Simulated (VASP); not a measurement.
# Si (Fd-3m) in VASP: a series of runs

One crystal, Si, is run at these levels: PBE0, HF, PBE; tasks: rpa energy.

Program: VASP 6.6.1. These are calculated values, not measurements. Logs are shortened: lines on timing, memory, paths and dates and some standing lists are left out, and cuts for length are marked.

## Step 1: The structure

It takes space group Fd-3m (No. 227, cubic). The conventional cell has a = 5.444 Å, b = 5.444 Å, c = 5.444 Å, α = 90.00°, β = 90.00°, γ = 90.00°. Around Si (site symmetry -43m) lie 4 Si at 2.36 Å.

## Step 2: Rpa energy, PBE0

Input file POSCAR:

```
Si
1.0
    0.0000000000      2.7218511865      2.7218511865
    2.7218511865      0.0000000000      2.7218511865
    2.7218511865      2.7218511865      0.0000000000
Si
2
Direct
    0.5000000000      0.5000000000      0.5000000000
    0.7500000000      0.7500000000      0.7500000000
```

Input file INCAR.step1:

```
SYSTEM = Si
  ISMEAR = 0
  SIGMA = 0.05
  EDIFF = 1E-6
  PREC = Accurate
  LASPH = .TRUE.
  LREAL = .FALSE.
  LCHARG = .FALSE.
  ENCUT = 250
  GGA = PE
  LWAVE = .TRUE.
  ALGO = Normal
```

Input file INCAR.step2:

```
SYSTEM = Si
  ISMEAR = 0
  SIGMA = 0.05
  EDIFF = 1E-8
  PREC = Accurate
  LASPH = .TRUE.
  LREAL = .FALSE.
  LCHARG = .FALSE.
  ENCUT = 250
  GGA = PE
  LHFCALC = .TRUE.
  AEXX = 0.25
  PRECFOCK = Fast
  LWAVE = .TRUE.
  ALGO = All
  LMAXFOCKAE = 4
```

Input file INCAR.step3:

```
SYSTEM = Si
  ISMEAR = 0
  SIGMA = 0.05
  EDIFF = 1E-8
  PREC = Accurate
  LASPH = .TRUE.
  LREAL = .FALSE.
  LCHARG = .FALSE.
  ENCUT = 250
  GGA = PE
  ALGO = Eigenval
  NELM = 1
  LWAVE = .FALSE.
  PRECFOCK = Fast
  LHFCALC = .TRUE.
  AEXX = 1.0
  ALDAC = 0.0
  AGGAC = 0.0
  HFRCUT = -1
```

Input file INCAR.step4:

```
SYSTEM = Si
  ISMEAR = 0
  SIGMA = 0.05
  EDIFF = 1E-8
  PREC = Accurate
  LASPH = .TRUE.
  LREAL = .FALSE.
  LCHARG = .FALSE.
  ENCUT = 250
  GGA = PE
  LHFCALC = .TRUE.
  AEXX = 0.25
  PRECFOCK = Fast
  ALGO = Exact
  NELM = 1
  NBANDS = 375
  LWAVE = .TRUE.
  LOPTICS = .TRUE.
  LPEAD = .TRUE.
```

Input file INCAR.step5:

```
SYSTEM = Si
  ISMEAR = 0
  SIGMA = 0.05
  EDIFF = 1E-8
  PREC = Accurate
  LASPH = .TRUE.
  LREAL = .FALSE.
  LCHARG = .FALSE.
  ENCUT = 250
  GGA = PE
  ALGO = ACFDT
  NOMEGA = 12
  NBANDS = 376
  LWAVE = .FALSE.
  PRECFOCK = Fast
```

Input file KPOINTS:

```
k-points
0
Gamma
  3 3 3
```

Potentials or basis: VASP PAW PBE potentials, release 64 (Si_GW).

Run with:

```
$ cat potpaw_PBE.64/Si_GW/POTCAR > POTCAR
$ cp INCAR.step1 INCAR
$ mpirun -np 4 vasp_std > vasp.out
$ cp INCAR.step2 INCAR
$ mpirun -np 4 vasp_std > vasp.out
$ cp INCAR.step3 INCAR
$ mpirun -np 4 vasp_std > vasp.out
$ cp INCAR.step4 INCAR
$ mpirun -np 4 vasp_std > vasp.out
$ cp INCAR.step5 INCAR
$ mpirun -np 4 vasp_std > vasp.out
```

OUTCAR:

```text
SYSTEM = Si
   ISMEAR = 0
   EDIFF = 1E-8
   PREC = Accurate
   LASPH = .TRUE.
   LREAL = .FALSE.
   ENCUT = 250
   GGA = PE

   NOMEGA = 12
   PRECFOCK = Fast

 ion  position               nearest neighbor table
   1  0.500  0.500  0.500-   2 2.36   2 2.36   2 2.36   2 2.36
   2  0.750  0.750  0.750-   1 2.36   1 2.36   1 2.36   1 2.36

  LATTYP: Found a face centered cubic cell.
 ALAT       =     5.4437023730

  Lattice vectors:

 A1 = (   0.0000000000,   2.7218511865,   2.7218511865)
 A2 = (   2.7218511865,   0.0000000000,   2.7218511865)
 A3 = (   2.7218511865,   2.7218511865,   0.0000000000)

Analysis of symmetry for initial positions (statically):
=====================================================================
 Subroutine PRICEL returns:
 Original cell was already a primitive cell.

 Routine SETGRP: Setting up the symmetry group for a
 face centered cubic supercell.

 Subroutine GETGRP returns: Found 48 space group operations
 (whereof 24 operations were pure point group operations)
 out of a pool of 48 trial point group operations.

The static configuration has the point symmetry T_d .
 The point group associated with its full space group is O_h .

Analysis of symmetry for dynamics (positions and initial velocities):
=====================================================================
 Subroutine PRICEL returns:
 Original cell was already a primitive cell.

 Routine SETGRP: Setting up the symmetry group for a
 face centered cubic supercell.

 Subroutine GETGRP returns: Found 48 space group operations
 (whereof 24 operations were pure point group operations)
 out of a pool of 48 trial point group operations.

The dynamic configuration has the point symmetry T_d .
 The point group associated with its full space group is O_h .

 Subroutine INISYM returns: Found 48 space group operations
 (whereof 24 operations are pure point group operations),
 and found     1 'primitive' translations

----------------------------------------------------------------------------------------

                                     Primitive cell

  volume of cell :      40.3295

  direct lattice vectors                    reciprocal lattice vectors
     0.000000000  2.721851186  2.721851186    -0.183698507  0.183698507  0.183698507
     2.721851186  0.000000000  2.721851186     0.183698507 -0.183698507  0.183698507
     2.721851186  2.721851186  0.000000000     0.183698507  0.183698507 -0.183698507

  length of vectors
     3.849278863  3.849278863  3.849278863     0.318175148  0.318175148  0.318175148

  position of ions in fractional coordinates (direct lattice)
     0.500000000  0.500000000  0.500000000
     0.750000000  0.750000000  0.750000000

  ion indices of the primitive-cell ions
   primitive index   ion index
                 1           1
                 2           2

----------------------------------------------------------------------------------------

 KPOINTS: k-points

Automatic generation of k-mesh.
 Grid dimensions read from file:
 generate k-points for:    3    3    3

 Generating k-lattice:

  Cartesian coordinates                     Fractional coordinates (reciprocal lattice)
    -0.061232836  0.061232836  0.061232836     0.333333333  0.000000000  0.000000000
     0.061232836 -0.061232836  0.061232836     0.000000000  0.333333333  0.000000000
     0.061232836  0.061232836 -0.061232836     0.000000000  0.000000000  0.333333333

  Length of vectors
     0.106058383  0.106058383  0.106058383

  Shift w.r.t. Gamma in fractional coordinates (k-lattice)
     0.000000000  0.000000000  0.000000000

 Subroutine IBZKPT returns following result:
 ===========================================

 Found      4 irreducible k-points:

 Following reciprocal coordinates:
            Coordinates               Weight
  0.000000  0.000000  0.000000      1.000000
  0.333333  0.000000  0.000000      8.000000
  0.333333  0.333333  0.000000      6.000000
 -0.333333  0.333333  0.000000     12.000000
   k-points           NKPTS =      4   k-points in BZ     NKDIM =     27   number of bands    NBANDS=    376
   number of dos      NEDOS =    301   number of ions     NIONS =      2
   total plane-waves  NPLWV =   8000
   dimension x,y,z NGX =    20 NGY =   20 NGZ =   20
   dimension x,y,z NGXF=    40 NGYF=   40 NGZF=   40
   ions per type =               2
   NGX,Y,Z   is equivalent  to a cutoff of   8.64,  8.64,  8.64 a.u.
   NGXF,Y,Z  is equivalent  to a cutoff of  17.28, 17.28, 17.28 a.u.
 SYSTEM =  Si
   PREC   = accura    normal or accurate (medium, high low for compatibility)
   ISTART =      1    job   : 0-new  1-cont  2-samecut
   ICHARG =      0    charge: 1-file 2-atom 10-const
   ISPIN  =      1    spin polarized calculation?
   LNONCOLLINEAR =      F non collinear calculations
   LSORBIT =      F    spin-orbit coupling
   LASPH  =      T    aspherical Exc in radial PAW
   ENCUT  =  250.0 eV  18.37 Ry    4.29 a.u.   4.96  4.96  4.96*2*pi/ulx,y,z
   NELM   =     60;   NELMIN=  2; NELMDL=  0     # of ELM steps
   EDIFF  = 0.1E-07   stopping-criterion for ELM
   LREAL  =      F    real-space projection
   EDIFFG = 0.1E-06   stopping-criterion for IOM
   NSW    =      0    number of steps for IOM
   IBRION =     -1    ionic relax: 0-MD 1-quasi-New 2-CG
   NFREE  =      0    steps in history (QN), initial steepest desc. (CG)
   ISIF   =      0    stress and relaxation
   ISYM   =      3    0-nonsym 1-usesym 2-fastsym
   POTIM  = 0.5000    time-step for ionic-motion
   TEBEG  =    0.0;   TEEND  =   0.0 temperature during run

   SCALEE = 1.0000    scale energy and forces
   PSTRESS=    0.0 pullay stress
   NELECT =       8.0000    total number of electrons
   NUPDOWN=      -1.0000    fix difference up-down
   EMIN   =  10.00;   EMAX   =-10.00  energy-range for DOS
   EFERMI =   0.00;   METHOD = LEGACY
   ISMEAR =     0;   SIGMA  =   0.05  broadening in eV -4-tet -1-fermi 0-gaus
   EFERMI_NEDOS =   21; number of points for ismear=-14 and -15
   IALGO  =     38    algorithm
   IMIX   =      4    mixing-type and parameters
     AMIX     =   0.40;   BMIX     =  1.00
     AMIX_MAG =   1.60;   BMIX_MAG =  1.00
  volume/ion in A,a.u.               =      20.16       136.08
  Fermi-wavevector in a.u.,A,eV,Ry     =   0.954766  1.804247 12.402783  0.911579
  Thomas-Fermi vector in A             =   2.083543
   LORBIT       =      0    0 simple, 1 ext, 2 COOP (PROOUT), +10 PAW based schemes
   GGA     = PE    functional components
   LHFCALC =     T    Hartree Fock is set to
   PRECFOCK=fast      Normal, Fast or Accurate (Low or Medium for compatibility)
   ENCUT4O =  -1.0   cutoff for four orbital integrals eV
   NKREDX  =     1    reduce k-point grid by
   NKREDY  =     1    reduce k-point grid by
   NKREDZ  =     1    reduce k-point grid by
   AEXX    =    1.0000 exact exchange contribution
   HFSCREEN=    0.0000 screening length (either q_TF or 0.3 A-1)
   HFSCREENC=   0.0000 screening length for correlation (either q_TF or 0.3 A-1)
   ENCUTFOCK=  -1.0 apply spherical cutoff to Coloumb kernel
   IVDW    =     0    specifies the selected vdW correction
   LEPSILON=     F    determine dielectric tensor
   LRPA    =     F    only Hartree local field effects (RPA)

   CSHIFT  =0.1000    complex shift for real part using Kramers Kronig

   OMEGAMAX=  -1.0    maximum frequency

   LFXC                =     F    include DFT xc kernel in TD-HF and W

   LADDER              =     F    particle hole ladder diagrams for BSE/TD-HF and W (Nano-quanta)
   LRPAFORCE           =     F    calculate RPA forces

   LHARTREE            =     T    include Hartree terms (bubbles-RPA) in BSE/TD-HF

   IBSE                =     2    BSE modus: 0 exact, 1 time-evolution (store matrix), 10 time-evolution (implicit)

   KPOINT              =    -1   0   0   0    k-point index at which BSE equation is solved (and G at which response is eval.)

   LTRIPLET            =     F    triplet instead of singlet excitation (BSE only)

   ENCUTGW             = 166.7    cutoff for response function in eV
   ENCUTGWSOFT         = 133.3    soft cutoff for Coulomb kernel in GW response function in eV
   ENCUTLF             =  -1.0    cutoff for local field effects

   SCISSOR             =   0.0    scissor correction

   NOMEGA              =    12    number of frequencies

   NBANDSO             =    -1    number of bands for electron-hole treatment (occupied)

   NBANDSV             =    -1    number of bands for electron-hole treatment (virtual)
   NELMGW              =     1    number of iterations in solving QP/BSE equation
   NELMHF              =     1    number of iterations in the inner HF iteration

   ANTIRES             =     0    antiresonant part (0) no TDA (1) w=0 exact (2) accurate

   OMEGAMAX            = -30.0    maximum frequency

   CSHIFT              =  -0.1    complex shift used in evaluation of response functions

   LSPECTRAL           =     F    use spectral functions
   NKREDLFX            =     1    NKREDLFY  =   1   NKREDLFZ  =   1
 non-spin polarized calculation
 Gauss-broadening in eV      SIGMA  =   0.05
  energy-cutoff  :      250.00
  volume of cell :       40.33
 maximum number of plane-waves:       375
  NGX = 12; NGY = 12; NGZ = 12
   NGX =  9   NGY =  9   NGZ =  9

   NOMEGA  =    12    number of frequencies

   OMEGAMAX=  17.08   maximum frequency

   CSHIFT  =  0.000   complex shift used in evaluation of response functions
 maximum number of plane-waves:       202

 HEAD OF MICROSCOPIC DIELECTRIC TENSOR (INDEPENDENT PARTICLE)
 -------------------------------------
 w=     0.000     0.479
         7.3262    0.0000      0.0562    0.0000      0.0377    0.0000
         0.0562    0.0000      7.3319    0.0000      0.0900    0.0000
         0.0377    0.0000      0.0900    0.0000      7.3319    0.0000

      cutoff energy     smooth cutoff   RPA   correlation   Hartree contr. to MP2
---------------------------------------------------------------------------------
            166.667           133.333      -10.4550970851      -15.9490918620
            158.730           126.984      -10.4177515651      -15.9096635735
            151.172           120.937      -10.3792088841      -15.8687910128
            143.973           115.178      -10.3381765239      -15.8250567383
            137.117           109.694      -10.2926850598      -15.7763583425
            130.588           104.470      -10.2408679618      -15.7205400768
            124.369            99.495      -10.1902557616      -15.6655785155
            118.447            94.758      -10.1369836522      -15.6071905973
  linear regression
  converged value                          -10.9319248015      -16.4623107695
```

Run time: 24 s. Hardware: 4 MPI ranks of Intel Xeon Platinum 8375C at 2.90GHz (Ice Lake), shared host; peak memory 0.13 GiB.

What came out:

```yaml
RPA_correlation_energy: -5.466 eV/atom
RPA_total_energy_per_cell: -29.274 eV
RPA_correlation_energy_per_cell: -10.932 eV
```

Caveat: the k mesh is coarse (spacing up to 0.67 Å⁻¹), so the values aren't converged, least of all with exact exchange.

(Continued in part 2 of 4.)
